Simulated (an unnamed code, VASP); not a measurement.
## Cross-check of BeTe between VASP and the unnamed code

Aim: how closely do two programs agree when they are given the same cell, functional and k mesh? The cell is taken from a series of VASP runs on this material, whose earlier steps may have relaxed, scaled or displaced it; both programs get it as it stands.

Calculated with the unnamed code; plane waves, with VASP 6.6.1 beside it; relaxation of cell and atoms at PBEsol with D3(BJ).

## Step 1: Set-up

The structure is cubic, space group F-43m (No. 216). Conventional cell: a = 5.540 Å, b = 5.540 Å, c = 5.540 Å, α = 90.00°, β = 90.00°, γ = 90.00°. Te has 4 Be at 2.40 Å nearest. Nearest to Be lie 4 Te at 2.40 Å. Farther neighbours and most contacts between anions are not listed.

## Step 2: unnamed code: relaxation of cell and atoms, PBEsol with D3(BJ)

The unnamed code runs on its default PAW (the set named soft_2) files.

The relaxed volume is the usual yardstick between codes: its relative difference is about their pressure difference at one cell divided by the bulk modulus.

Contents of input.yaml:

```yaml
crystal:
  lattice:
    - [0.0, 2.77, 2.77]
    - [2.77, 0.0, 2.77]
    - [2.77, 2.77, 0.0]
  atoms:
    - { symbol: Te, position: [0.75, 0.75, 0.75] }
    - { symbol: Be, position: [0.0, 0.0, 0.0] }
hamiltonian:
  xc: pbesol
  pseudopotentials: { kind: paw }
  dispersion: d3bj
kpoints:
  mp_grid: { grid: [6, 6, 6] }
scf:
  occupations: { method: gaussian, width: 0.03 }
relax:
  f_tol: 0.01
  max_steps: 60
  cell: { stress_tol: 0.05 }
output:
  forces: true
  stress: true
```

Launch:

```console
> dft run input.yaml --threads 4 --pin off --max-ram 9216MiB --backend cpu --events-out ev --progress --plain --runs-dir out
```

Numbers of over 12 decimals in the logs are rounded to 6 here.

The log of the run:

```text
Engine: dft, aarch64-unknown-linux-gnu
Pseudopotentials: kind: paw
Pseudopotential: Te, paw, valence charge 16, recommended cutoff 420 eV (normal), Te.paw
Pseudopotential: Be, paw, valence charge 2, recommended cutoff 420 eV (normal), Be.paw
Functional definition: PBEsol
  exchange = pbesol_x
  correlation = pbesol_c
Crystal: 2 atoms, lattice volume = 42.508 Å³
Basis set: ecut = 420 eV, 869 PW (Γ), exchange–correlation on 54×54×54 points (8 copies of the dense FFT grid, shifted against one another)
Bands: 13, of which v1, the nominal top of the filled ones, is band 9 counted from 1 (8 counted from 0)
Symmetry: 24 space group operations
Space group: F-43m (ITA 216), of the structure as read, at distance tolerance 3.5e-5 Å
k-points: 16 of 216 (time reversal used)
Non-local potential: Te, projectors of the file, l = 0: 2, l = 1: 2, l = 2: 2, l = 3: 2
Non-local potential: Be, projectors of the file, l = 0: 2, l = 1: 2, l = 2: 1
PAW form: soft (Blöchl's): semilocal exchange-correlation on the pseudo side does not see the compensation charge
PAW frozen core: Te, regenerated for the run's functional, and the local potential with it (the file was generated under x = pbe(κ = 0.804, μ = 0.219515), c = pbe(β = 0.066725))
PAW frozen core: Be, regenerated for the run's functional, and the local potential with it (the file was generated under x = pbe(κ = 0.804, μ = 0.219515), c = pbe(β = 0.066725))
PAW one-centre angular grid: Te, 590 points (default); XC on 64 Gauss nodes
PAW one-centre angular grid: Be, 110 points (default); XC on 64 Gauss nodes
Initial density: superposition of atomic densities (neutral atoms: chi_scale 0, normalization atom), corrected by the library's trained network
Initial wavefunctions: pseudopotential atomic-orbital guess
Functional: x = pbesol(κ = 0.804, μ = 0.123457), c = pbesol(β = 0.046)
SCF iter   1: F=—  HF=-6993.185699 eV  |F-HF|=—  |Δ(HF+E_count)|=         —  Δρ=2.51e-3  dr2=3.70e-3  ethr=1.77e-3  ⟨swp⟩=6.5  Hψ=1321  notcnv=0
preconditioner: auto → none  [insulator: Δε(μ)=1.751 eV  Ē_g=10.544 eV  σ=0.030 eV  W_gap=1.00  n_scr=14 (ndim 8)  ℏωp=16.1 eV  f_vac=0.007  D(μ)=0.00/eV (n_scr^D=0)  ε∞_Penn≈3.3]
SCF iter   2: F=—  HF=-6993.184266 eV  |F-HF|=—  |Δ(HF+E_count)|=   1.43e-3  Δρ=9.42e-4  dr2=3.09e-4  ethr=2.06e-5  ⟨swp⟩=2.9  Hψ=499  notcnv=0
SCF iter   3: F=—  HF=-6993.184137 eV  |F-HF|=—  |Δ(HF+E_count)|=   1.28e-4  Δρ=3.33e-4  dr2=2.92e-5  ethr=1.72e-6  ⟨swp⟩=2.0  Hψ=352  notcnv=0
SCF iter   4: F=—  HF=-6993.184171 eV  |F-HF|=—  |Δ(HF+E_count)|=   3.34e-5  Δρ=1.08e-4  dr2=2.90e-6  ethr=1.62e-7  ⟨swp⟩=2.1  Hψ=246  notcnv=0
SCF iter   5: F=—  HF=-6993.184173 eV  |F-HF|=—  |Δ(HF+E_count)|=   2.28e-6  Δρ=1.83e-5  dr2=1.82e-7  ethr=1.61e-8  ⟨swp⟩=2.2  Hψ=347  notcnv=0
SCF iter   6: F=-6993.184173 eV  HF=-6993.184173 eV  |F-HF|=1.18e-8  |Δ(HF+E_count)|=   8.08e-8  Δρ=4.57e-6  dr2=1.13e-8  ethr=5.56e-10  ⟨swp⟩=4.5  Hψ=634  notcnv=0
SCF 1 converged in 6 iterations: F = -6993.184173 eV  dr2 = 1.13e-8
  greatest PAW one-centre occupation: 0.998 electrons in one spin orbital (limit 2), on the Te atom at site 0 (counted from 0), in its partial waves of l = 2
relax step   1: F+E_penalty+E_count = -6993.18417294 eV  Δ(F+E_penalty+E_count) = +0.000e0 eV  max|allowed force component| = 1.353e-16 eV/Å  Δτ_max = 0.0000 Å  P = -0.095 GPa  Ω = 42.508 Å³  (6 SCF iters, dr2 threshold 1.00e-7 eV, accepted)
[...]
relax step   2: F+E_penalty+E_count = -6993.18420200 eV  Δ(F+E_penalty+E_count) = -2.906e-5 eV  max|allowed force component| = 2.776e-17 eV/Å  Δτ_max = 0.0000 Å  P = +0.030 GPa  Ω = 42.426 Å³  energy of the carried Pulay correction = +1.256e-5 eV  (4 SCF iters, dr2 threshold 2.25e-8 eV, accepted)
[...]
relax step   3: F+E_penalty+E_count = -6993.18418485 eV  Δ(F+E_penalty+E_count) = +1.715e-5 eV  max|allowed force component| = 6.592e-17 eV/Å  Δτ_max = 0.0000 Å  P = +0.030 GPa  Ω = 42.426 Å³  stress off target by 3.01e-2 GPa  SCF on the basis re-selected at this cell (its energy is not comparable with the rows above)  (5 SCF iters)
basis re-selected at this cell: Δ(F+E_penalty+E_count) = +1.715e-5 eV, ΔP = -0.000 GPa vs the last step (what re-selecting the basis moved, of the pressure what is left beyond the Pulay correction that the steps carried, after the strain that the cell walked since its last selection, with what the two solves' SCF thresholds leave and, on support functions, any second-order correction that the steps lacked; it is no m [...]
SCF converged after 5 iterations
Free energy (F): -6993.184185 eV
Harris-Foulkes:  -6993.184185 eV  (|F-HF|=9.09e-13)
Internal energy: -6993.184185 eV  (E = F + TS)
E sigma→0 (E₀):  -6993.184185 eV
Fermi energy:    8.890728 eV
--- Per-component energies (eV) ---
  E_band       = -259.238575
  E_kinetic    = 201.563990
  E_local      = -1328.237676  (includes V_loc(G=0)·N_el)
  E_nonlocal   = -302.563021
  E_hartree    = 839.128458
  E_xc         = -142.989179
  E_vxc        = -125.094616  (∫ρ·V_xc dr)
  E_paw        = -4642.879707  (= ΣΔE_a)
  E_vpaw       = -383.163970  (= ΣTr[D̂ρ^β])
  E_aug_tail   = -0.000208  (compensation charges beyond the density's cutoff)
  E_ewald      = -1616.954157
  E_disp       = -0.637032  (pairwise vdW)
  E_core_change = 0.384347  (= ΣΔE_core)
  E_smearing   = -0.000000  (= −TS)
  E_closure    = 0.000000  (closes the sum)
  Σ components = -6993.184185   (vs F -6993.184185, Δ=0.00e0)
--- Forces (eV/Å), atoms counted from 1 ---
  atom   1  Te     0.00000000     0.00000000     0.00000000
  atom   2  Be     0.00000000     0.00000000     0.00000000
  max |Σ_I F_I| component: 1.64e-16 eV/Å
--- Stress (GPa, compression-positive) ---
        0.030085      -0.000000      -0.000000
       -0.000000       0.030085       0.000000
       -0.000000       0.000000       0.030085
  P = ⅓ Tr σ = 0.0301 GPa (0.301 kbar)
--- Relaxed structure (2 steps of the walk, 2 accepted, 1 SCFs on fresh bases) ---
  F+E_penalty+E_count = -6993.18418485 eV   max|allowed force component| = 6.592e-17 eV/Å   (the final SCF, on the basis selected at the relaxed cell)
  cell:  # Å, volume = 42.4260 Å³
    - [0, 2.768221, 2.768221]
    - [2.768221, 0, 2.768221]
    - [2.768221, 2.768221, 0]
  atoms:
    - { symbol: Te, position: [0.75, 0.75, 0.75] }
    - { symbol: Be, position: [0, 0, 0] }
```

The job ended after 1.4 s (4 threads of Arm Neoverse V2, shared host; peak memory 0.3 GiB; 3 s of CPU time).

## Step 3: VASP: relaxation of cell and atoms, PBEsol with D3(BJ)

The same cell, functional, mesh and smearing now go to VASP, with its own data sets and cutoff.

Lines of VASP's logs that name or quote its potential files are left out.

Contents of INCAR:

```
SYSTEM = BeTe
PREC = Accurate
ENCUT = 450
EDIFF = 1E-06
NELM = 100
ISMEAR = 0
SIGMA = 0.03
LREAL = .FALSE.
ALGO = Normal
GGA = PS
IVDW = 12
NBANDS = 10
LORBIT = 11
LWAVE = .FALSE.
LCHARG = .FALSE.
KPAR = 2
IBRION = 2
NSW = 50
ISIF = 3
EDIFFG = -0.01
```

Contents of POSCAR:

```
BeTe
1.0
    0.0000000000      2.7700000000      2.7700000000
    2.7700000000      0.0000000000      2.7700000000
    2.7700000000      2.7700000000      0.0000000000
Te Be
1 1
Direct
    0.7500000000      0.7500000000      0.7500000000
    0.0000000000      0.0000000000      0.0000000000
```

Contents of KPOINTS:

```
Automatic mesh
0
Gamma
6 6 6
0 0 0
```

The projector-augmented-wave data sets are Te and Be (PBE family, release 64).

Launch:

```console
> mpirun -np 2 vasp_std
```

The log of the run:

```text
[banner, memory and clock lines left out]
running    2 mpi-ranks, on    1 nodes
 distrk:  each k-point on    1 cores,    2 groups
 distr:  one band on    1 cores,    1 groups

 POSCAR found type information on POSCAR TeBe
 POSCAR found :  2 types and       2 ions
|                                                                             |
|               ----> ADVICE to this user running VASP <----                  |
|                                                                             |
|     You enforced a specific xc type in the INCAR file but a different       |
|     [... a line on the potential file left out ...]
|     I HOPE YOU KNOW WHAT YOU ARE DOING!                                     |
|                                                                             |

 LDA part: xc-table for (Slater+PW92), standard interpolation
 POSCAR, INCAR and KPOINTS ok, starting setup
 FFT: planning ... GRIDC
 FFT: planning ... GRID_SOFT
 FFT: planning ... GRID
 WAVECAR not read
 entering main loop
       N       E                     dE             d eps       ncg     rms          rms(c)
DAV:   1     0.162824670882E+02    0.16282E+02   -0.31459E+03   320   0.578E+02
DAV:   2    -0.753947454615E+01   -0.23822E+02   -0.23029E+02   464   0.917E+01
DAV:   3    -0.836233051328E+01   -0.82286E+00   -0.82189E+00   406   0.184E+01
DAV:   4    -0.836911004141E+01   -0.67795E-02   -0.67790E-02   408   0.205E+00
DAV:   5    -0.836920430975E+01   -0.94268E-04   -0.94267E-04   412   0.198E-01    0.425E+00
DAV:   6    -0.823870336997E+01    0.13050E+00   -0.13593E-01   352   0.157E+00    0.253E+00
DAV:   7    -0.819495326036E+01    0.43750E-01   -0.11995E-01   380   0.159E+00    0.479E-01
DAV:   8    -0.819484556645E+01    0.10769E-03   -0.57003E-03   360   0.463E-01    0.943E-02
DAV:   9    -0.819495480060E+01   -0.10923E-03   -0.20948E-04   384   0.976E-02    0.267E-02
DAV:  10    -0.819496860543E+01   -0.13805E-04   -0.32876E-05   376   0.289E-02    0.127E-02
DAV:  11    -0.819496908818E+01   -0.48275E-06   -0.93421E-07   394   0.645E-03
   1 F= -.88305981E+01 E0= -.88305981E+01  d E =-.883060E+01
 curvature:   0.00 expect dE= 0.000E+00 dE for cont linesearch  0.000E+00
 trial: gam= 0.00000 g(F)=  0.145E-47 g(S)=  0.214E-03 ort = 0.000E+00 (trialstep = 0.100E+01)
 search vector abs. value=  0.214E-03
 bond charge predicted
       N       E                     dE             d eps       ncg     rms          rms(c)
DAV:   1    -0.819784392690E+01   -0.28753E-02   -0.58136E-03   358   0.332E-01    0.837E-02
DAV:   2    -0.819759698073E+01    0.24695E-03   -0.51086E-04   342   0.114E-01    0.441E-02
DAV:   3    -0.819753426414E+01    0.62717E-04   -0.24622E-04   358   0.663E-02    0.203E-02
DAV:   4    -0.819753169670E+01    0.25674E-05   -0.64490E-06   356   0.162E-02    0.183E-02
DAV:   5    -0.819752979783E+01    0.18989E-05   -0.29532E-06   358   0.808E-03    0.231E-03
DAV:   6    -0.819752981461E+01   -0.16781E-07   -0.19392E-07   182   0.234E-03
   2 F= -.88306670E+01 E0= -.88306670E+01  d E =-.688950E-04
 trial-energy change:   -0.000069  1 .order   -0.000076   -0.000214    0.000062
 step:   0.7467(harm=  0.7763)  dis= 0.00000  next Energy=    -8.830675 (dE=-0.768E-04)
 reached required accuracy - stopping structural energy minimisation
```

Hardware: 2 MPI ranks of Intel Xeon Platinum 8259CL at 2.50GHz (Skylake/Cascade Lake), shared host.

OUTCAR, selected parts (step 3):

```text
ion  position               nearest neighbor table
   1  0.750  0.750  0.750-   2 2.40   2 2.40   2 2.40   2 2.40
   2  0.000  0.000  0.000-   1 2.40   1 2.40   1 2.40   1 2.40

  LATTYP: Found a face centered cubic cell.
 ALAT       =     5.5400000000

 Subroutine GETGRP returns: Found 24 space group operations
 (whereof 24 operations were pure point group operations)

The static configuration has the point symmetry T_d .

 Found     16 irreducible k-points:

   k-points           NKPTS =     16   k-points in BZ     NKDIM =     16   number of bands    NBANDS=     10

   dimension x,y,z NGX =    28 NGY =   28 NGZ =   28
   dimension x,y,z NGXF=    56 NGYF=   56 NGZF=   56

   ENCUT  =  450.0 eV  33.07 Ry    5.75 a.u.   6.78  6.78  6.78*2*pi/ulx,y,z

   NELECT =       8.0000    total number of electrons

 k-points in reciprocal lattice and weights: Automatic mesh
   0.00000000  0.00000000  0.00000000       0.005
   0.16666667  0.00000000  0.00000000       0.037
   0.33333333  0.00000000  0.00000000       0.037
   0.50000000  0.00000000  0.00000000       0.019
   0.16666667  0.16666667  0.00000000       0.028
   0.33333333  0.16666667  0.00000000       0.111
   0.50000000  0.16666667  0.00000000       0.111
  -0.33333333  0.16666667  0.00000000       0.111
  -0.16666667  0.16666667  0.00000000       0.056
[...]
-0.33333333  0.33333333  0.16666667       0.111
  -0.33333333  0.50000000  0.16666667       0.056

 Edisp (eV)   -0.63563

 average (electrostatic) potential at core
       1 -88.1687       2 -34.3714

 E-fermi :   5.7328

 k-point     1 :       0.0000    0.0000    0.0000
  band No.  band energies     occupation
      1      -7.1162      2.00000
      2       5.5269      2.00000
      3       5.5269      2.00000
      4       5.5269      2.00000
      5       9.0814      0.00000
      6       9.0814      0.00000
      7       9.0814      0.00000
      8       9.5920      0.00000
      9      13.7850      0.00000
    ...

 k-point     2 :       0.1667    0.0000    0.0000
  band No.  band energies     occupation
      1      -6.8389      2.00000
      2       3.4211      2.00000
      3       5.1146      2.00000
      4       5.1146      2.00000
      5       9.0337      0.00000
      6       9.6586      0.00000
      7       9.6586      0.00000
      8      11.5359      0.00000
      9      14.3858      0.00000
    ...

 k-point     3 :       0.3333    0.0000    0.0000
  band No.  band energies     occupation
      1      -6.1368      2.00000
      2       0.8166      2.00000
      3       4.5377      2.00000
      4       4.5377      2.00000
      5       8.7815      0.00000
      6      10.1082      0.00000
      7      10.1082      0.00000
      8      13.2512      0.00000
      9      14.9846      0.00000
    ...

 Edisp (eV)   -0.63314

  Total      -0.01566    -0.01566    -0.01566    -0.00000     0.00000    -0.00000
  in kB      -0.58802    -0.58802    -0.58802    -0.00000     0.00000    -0.00000
  external pressure =       -0.59 kB  Pullay stress =        0.00 kB

  energy-cutoff  :      450.00
  volume of cell :       42.68
      direct lattice vectors                 reciprocal lattice vectors
     0.000000000  2.773631199  2.773631199    -0.180269100  0.180269100  0.180269100
     2.773631199  0.000000000  2.773631199     0.180269100 -0.180269100  0.180269100
     2.773631199  2.773631199  0.000000000     0.180269100  0.180269100 -0.180269100

 POSITION                                       TOTAL-FORCE (eV/Angst)
 -----------------------------------------------------------------------------------
      4.16045      4.16045      4.16045        -0.000000     -0.000000     -0.000000
      0.00000      2.77363      2.77363         0.000000      0.000000      0.000000
 -----------------------------------------------------------------------------------
    total drift:                               -0.000000     -0.000000     -0.000000

  FREE ENERGIE OF THE ION-ELECTRON SYSTEM (eV)
  ---------------------------------------------------
  free  energy   TOTEN  =        -8.8306670204 eV

  energy  without entropy=       -8.8306670204  energy(sigma->0) =       -8.83066702

 reached required accuracy - stopping structural energy minimisation

 total charge
# of ion       s       p       d       tot
------------------------------------------
    1        1.332   2.163   0.036   3.531
    2        0.380   0.610   0.000   0.990
--------------------------------------------------
tot          1.712   2.773   0.036   4.521

[... 3 further parts left out ...]
```

CONTCAR:

```
BeTe
   1.00000000000000
     0.0000000000000000    2.7736311990051958    2.7736311990051958
     2.7736311990051958    0.0000000000000000    2.7736311990051958
     2.7736311990051958    2.7736311990051958    0.0000000000000000
  Te              Be
     1     1
Direct
     0.7500000000000000    0.7500000000000000    0.7500000000000000
     1.0000000000000000    0.0000000000000000    0.0000000000000000
```

The gap is read on the k-mesh alone, so it is an upper bound where the band edges lie off the mesh. The PAW data sets were made with PBE, which is usual practice but a small mismatch for other functionals. The run keeps the 24 symmetry operations of its start, so it cannot find a distortion of lower symmetry.

## Step 4: Differences

Known differences besides the potentials themselves: both relaxations stop at a tolerance, which leaves soft axes loose, and VASP keeps its plane-wave basis; the data sets hold 18 valence electrons in the unnamed code (default PAW (the set named soft_2) files) and 8 in VASP; the cutoff is 420 eV in the unnamed code and 450 eV in VASP; the unnamed code makes its cores anew for this functional, VASP keeps those of its PBE data sets; VASP leaves aspherical gradient terms in its spheres out (LASPH is not set), the unnamed code keeps them; the unnamed code adds a Pulay correction to the stress that steers its cell, VASP none. Total energies have different zeros and are not compared.

Both answers:

```tsv
quantity	unnamed code	VASP	difference
volume (Å³)	42.43	42.68	-0.58 %
edge a after relaxation, in the typed setting (Å)	3.915	3.922	-0.19 %
```

The walks stopped with 0.03 GPa left in the unnamed code and -0.06 GPa in VASP; each walk ends within a tolerance, so the volume difference is uncertain by about these residues over the bulk modulus, most in soft cells.

## Step 5: Results

```
difference in volume (relaxation of cell and atoms, PBEsol with D3(BJ)) : -0.58 %
```

The difference in volume is -0.58 % (relaxation of cell and atoms, PBEsol with D3(BJ)), within the 1.2 % picked in this series as the mark of a large difference, as far as the stopping tolerances let one tell. Such differences can come from data sets, numerical settings and the points named under the comparisons, not from the functional's error against experiment.

[Lines on the potential files, build, host, timing and source positions are cut from VASP's logs without a mark.]

[Logs are printed without paths, hosts, clocks, repeated set-up lines and the standing remarks that a program may print on its own settings, such as how far it seeks lower states.]

[Hosts, paths, dates, database ids (printed as entryN), source tags and the programs' standing remarks are cut or masked in the printed files.]
